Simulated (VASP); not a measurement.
# VW (Cmmm) in VASP: a series of runs

VW is run at these levels: PBEsol; tasks: single point.

All numbers are computed with VASP 6.6.1; they aren't measurements. Logs are shortened: lines on timing, memory, paths and dates and some standing lists are left out, and cuts for length are marked.

### Step 1. The cell of the first run

It takes space group Cmmm (No. 65, orthorhombic). Conventional cell: a = 3.090 Å, b = 4.439 Å, c = 4.271 Å, α = 90.00°, β = 90.00°, γ = 90.00°. V (site symmetry mmm) has 8 W at 2.64 to 3.08 Å and 6 V at 2.70 to 3.09 Å within 3.5 Å. Within 3.5 Å of W (site symmetry mmm) lie 8 V at 2.64 to 3.08 Å and 6 W at 2.70 to 3.09 Å.

### Step 2. Single point, PBEsol

Contents of INCAR:

```
SYSTEM = VW
ALGO = Normal
EDIFF = 1E-7
ENCUT = 520
GGA = PS
ISIF = 2
ISMEAR = -1
LASPH = .True.
LCHARG = .True.
LELF = .True.
LREAL = .False.
LVHAR = .True.
LWAVE = .False.
NBANDS = 20
NELM = 80
PREC = Accurate
SIGMA = 0.03
```

Contents of KPOINTS:

```
k-points
0
Gamma
  11 11 7
  0 0 0
```

Contents of POSCAR:

```
VW
1.0
    1.5450453300     -2.2194217362      0.0000000000
    1.5450453300      2.2194217362      0.0000000000
    0.0000000000      0.0000000000      4.2714039101
V W
1 1
Direct
    0.0000000000      0.0000000000      0.0000000000
    0.5000000000      0.5000000000      0.5000000000
```

Potentials or basis: VASP PAW PBE potentials, release 64 (V_sv, W_sv).

Run with:

```sh
$ cat potpaw_PBE.64/V_sv/POTCAR potpaw_PBE.64/W_sv/POTCAR > POTCAR
$ mpirun -np 1 vasp_std > vasp.out
```

OUTCAR:

```text
SYSTEM = VW
   EDIFF = 1E-7
   ENCUT = 520
   GGA = PS
   ISIF = 2
   ISMEAR = -1
   LASPH = .True.
   LREAL = .False.
   NELM = 80
   PREC = Accurate

 ion  position               nearest neighbor table
   1  0.000  0.000  0.000-   2 2.64   2 2.64   2 2.64   2 2.64   2 3.08   2 3.08   2 3.08   2 3.08

   2  0.500  0.500  0.500-   1 2.64   1 2.64   1 2.64   1 2.64   1 3.08   1 3.08   1 3.08   1 3.08

  LATTYP: Found a base centered orthorhombic cell.
 ALAT       =     3.0900906600
 B/A-ratio  =     1.4364767772
 C/A-ratio  =     1.3822908063

  Lattice vectors:

 A1 = (   1.5450453300,  -2.2194217362,   0.0000000000)
 A2 = (   1.5450453300,   2.2194217362,   0.0000000000)
 A3 = (   0.0000000000,   0.0000000000,   4.2714039101)

Analysis of symmetry for initial positions (statically):
=====================================================================
 Subroutine PRICEL returns:
 Original cell was already a primitive cell.

 Routine SETGRP: Setting up the symmetry group for a
 base centered orthorhombic supercell.

 Subroutine GETGRP returns: Found  8 space group operations
 (whereof  8 operations were pure point group operations)
 out of a pool of  8 trial point group operations.

The static configuration has the point symmetry D_2h.

Analysis of symmetry for dynamics (positions and initial velocities):
=====================================================================
 Subroutine PRICEL returns:
 Original cell was already a primitive cell.

 Routine SETGRP: Setting up the symmetry group for a
 base centered orthorhombic supercell.

 Subroutine GETGRP returns: Found  8 space group operations
 (whereof  8 operations were pure point group operations)
 out of a pool of  8 trial point group operations.

The dynamic configuration has the point symmetry D_2h.

 Subroutine INISYM returns: Found  8 space group operations
 (whereof  8 operations are pure point group operations),
 and found     1 'primitive' translations

----------------------------------------------------------------------------------------

                                     Primitive cell

  volume of cell :      29.2942

  direct lattice vectors                    reciprocal lattice vectors
     1.545045330 -2.219421736  0.000000000     0.323615101 -0.225283907  0.000000000
     1.545045330  2.219421736  0.000000000     0.323615101  0.225283907  0.000000000
[... 75 lines left out ...]
 SYSTEM =  VW
   PREC   = accura    normal or accurate (medium, high low for compatibility)
   ISTART =      0    job   : 0-new  1-cont  2-samecut
   ICHARG =      2    charge: 1-file 2-atom 10-const
   ISPIN  =      1    spin polarized calculation?
   LNONCOLLINEAR =      F non collinear calculations
   LSORBIT =      F    spin-orbit coupling
   LASPH  =      T    aspherical Exc in radial PAW
   ENCUT  =  520.0 eV  38.22 Ry    6.18 a.u.   5.03  5.03  7.94*2*pi/ulx,y,z
   NELM   =     80;   NELMIN=  2; NELMDL= -5     # of ELM steps
   EDIFF  = 0.1E-06   stopping-criterion for ELM
   LREAL  =      F    real-space projection
   EDIFFG = 0.1E-05   stopping-criterion for IOM
   NSW    =      0    number of steps for IOM
   IBRION =     -1    ionic relax: 0-MD 1-quasi-New 2-CG
   NFREE  =      0    steps in history (QN), initial steepest desc. (CG)
   ISIF   =      2    stress and relaxation
   ISYM   =      2    0-nonsym 1-usesym 2-fastsym
   POTIM  = 0.5000    time-step for ionic-motion
   TEBEG  =    0.0;   TEEND  =   0.0 temperature during run
   PSTRESS=    0.0 pullay stress
   NELECT =      27.0000    total number of electrons
   NUPDOWN=      -1.0000    fix difference up-down
   EMIN   =  10.00;   EMAX   =-10.00  energy-range for DOS
   EFERMI =   0.00;   METHOD = LEGACY
   ISMEAR =    -1;   SIGMA  =   0.03  broadening in eV -4-tet -1-fermi 0-gaus
   EFERMI_NEDOS =   21; number of points for ismear=-14 and -15
   IALGO  =     38    algorithm
   IMIX   =      4    mixing-type and parameters
     AMIX     =   0.40;   BMIX     =  1.00
     AMIX_MAG =   1.60;   BMIX_MAG =  1.00
  volume/ion in A,a.u.               =      14.65        98.84
  Fermi-wavevector in a.u.,A,eV,Ry     =   1.593195  3.010701 34.535251  2.538269
  Thomas-Fermi vector in A             =   2.691462
   LORBIT       =      0    0 simple, 1 ext, 2 COOP (PROOUT), +10 PAW based schemes
   GGA     = PS    functional components
   LHFCALC =     F    Hartree Fock is set to
   AEXX    =    0.0000 exact exchange contribution
   IVDW    =     0    specifies the selected vdW correction
   LEPSILON=     F    determine dielectric tensor
   LRPA    =     F    only Hartree local field effects (RPA)
 non-spin polarized calculation
  energy-cutoff  :      520.00
  volume of cell :       29.29
 maximum number of plane-waves:       805
   NGX = 11   NGY = 11   NGZ = 15

 number of electron      26.9999981 magnetization

 Free energy of the ion-electron system (eV)
  ---------------------------------------------------
  ext. energy  EPLUGINS =         0.00000000
  ---------------------------------------------------
  free energy    TOTEN  =       -23.57254165 eV

  energy without entropy =      -23.56714353  energy(sigma->0) =      -23.56984259

 E-fermi :  10.1522     XC(G=0): -13.4346

 val. band max:       10.1490571408   @ k =   0.0000   0.0000   0.1429
 cond. band min:      10.1533363587   @ k =   0.4545   0.3636   0.0000
 fundamental gap:      0.0042792179
 Fermi energy:        10.1521658142

 k-point     1 :       0.0000    0.0000    0.0000
  band No.  band energies     occupation
      1     -63.1559      2.00000
      2     -53.3337      2.00000
      3     -27.9400      2.00000
      4     -27.2311      2.00000
      5     -26.9731      2.00000
      6     -26.8064      2.00000
[... 541 lines left out ...]
     19      15.4165      0.00000
     20      16.9102      0.00000

 [... further k-points ...]
[... 5 lines left out ...]
  --------------------------------------------------------------------------------------
  -------------------------------------------------------------------------------------
  Total       -1.0097687     -0.9423088     -0.8535251      0.0000000      0.0000000      0.0000000
  in kB      -55.2269182    -51.5373585    -46.6815407      0.0000000      0.0000000      0.0000000
  external PRESSURE =     -51.1486058 kB  Pullay stress =       0.0000000 kB

 VOLUME and BASIS-vectors are now :
 -----------------------------------------------------------------------------
  energy-cutoff  :      520.00
  volume of cell :       29.29
      direct lattice vectors                 reciprocal lattice vectors
     1.545045330 -2.219421736  0.000000000     0.323615101 -0.225283907  0.000000000
     1.545045330  2.219421736  0.000000000     0.323615101  0.225283907  0.000000000
     0.000000000  0.000000000  4.271403910     0.000000000  0.000000000  0.234115064

 POSITION                                       TOTAL-FORCE (eV/Angst)
 -----------------------------------------------------------------------------------
      0.00000      0.00000      0.00000        -0.000000      0.000000      0.000000
      1.54505      0.00000      2.13570         0.000000      0.000000      0.000000
 -----------------------------------------------------------------------------------
    total drift:                                0.000000      0.000000      0.000000

  FREE ENERGIE OF THE ION-ELECTRON SYSTEM (eV)
  ---------------------------------------------------
  free  energy   TOTEN  =       -23.5725416498 eV

  energy  without entropy=      -23.5671435325  energy(sigma->0) =      -23.56984259
```

OSZICAR:

```text
N       E                     dE             d eps       ncg     rms          rms(c)
DAV:   1     0.279708206508E+03    0.27971E+03   -0.15224E+04  5776   0.154E+03
DAV:   2    -0.168865280972E+02   -0.29659E+03   -0.28894E+03  6028   0.479E+02
DAV:   3    -0.260465382011E+02   -0.91600E+01   -0.89383E+01  6532   0.885E+01
DAV:   4    -0.261582412666E+02   -0.11170E+00   -0.11149E+00  5944   0.968E+00
DAV:   5    -0.261593244424E+02   -0.10832E-02   -0.10832E-02  6260   0.106E+00    0.296E+01
DAV:   6    -0.262748919274E+02   -0.11557E+00   -0.31161E+01  6084   0.454E+01    0.160E+01
DAV:   7    -0.244972967919E+02    0.17776E+01   -0.35805E+01  6424   0.370E+01    0.105E+01
DAV:   8    -0.235931158933E+02    0.90418E+00   -0.33187E+00  6140   0.129E+01    0.165E+00
DAV:   9    -0.235754197477E+02    0.17696E-01   -0.88216E-02  6140   0.278E+00    0.574E-01
DAV:  10    -0.235736627872E+02    0.17570E-02   -0.13570E-02  6080   0.158E+00    0.354E-01
DAV:  11    -0.235725681431E+02    0.10946E-02   -0.62532E-03  6232   0.918E-01    0.553E-02
DAV:  12    -0.235725431945E+02    0.24949E-04   -0.21791E-04  6784   0.179E-01    0.134E-02
DAV:  13    -0.235725421019E+02    0.10926E-05   -0.12423E-05  6188   0.335E-02    0.626E-03
DAV:  14    -0.235725417902E+02    0.31165E-06   -0.94987E-07  5964   0.111E-02    0.148E-03
DAV:  15    -0.235725416534E+02    0.13680E-06   -0.62024E-08  2972   0.305E-03    0.387E-04
DAV:  16    -0.235725416498E+02    0.35639E-08   -0.65144E-09  2960   0.890E-04
   1 F= -.23572542E+02 E0= -.23569843E+02  d E =-.539812E-02
```

stdout:

```text
POSCAR found type information on POSCAR V W
 POSCAR found :  2 types and       2 ions
 scaLAPACK will be used
 -----------------------------------------------------------------------------
|                                                                             |
|                                                                             |
|     You enforced a specific xc type in the INCAR file but a different       |
|     I HOPE YOU KNOW WHAT YOU ARE DOING!                                     |
|                                                                             |
 -----------------------------------------------------------------------------

 LDA part: xc-table for (Slater+PW92), standard interpolation
 POSCAR, INCAR and KPOINTS ok, starting setup
 FFT: planning ... GRIDC
 FFT: planning ... GRID_SOFT
 FFT: planning ... GRID
 WAVECAR not read
 entering main loop
```

Wall time 29 s (1 thread of Intel Xeon 6975P-C (Granite Rapids), shared host); peak memory 0.2 GiB.

Results:

| Quantity | Value |
| --- | --- |
| Free energy | -23.5725 eV |
| Pressure | -5.1 GPa |
| Band gap on the k mesh | zero (an odd number of electrons rules out a gap without spin polarisation) |

Levels at points of the mesh, in eV from the Fermi level:
```tsv
k point	band 10	band 11	band 12	band 13	band 14	band 15	band 16	band 17	band 18	band 19
(0.00, 0.00, 0.00)	-4.48	-2.27	-0.28	-0.02	0.31	1.83	2.14	2.15	3.03	3.72
```

Caveat: the cell stands under tension; the PAW data sets were made with another functional, which shifts forces and pressure a little; spin-orbit coupling is left out, which moves the levels of the heavy elements.

(Continued in part 2 of 2.)
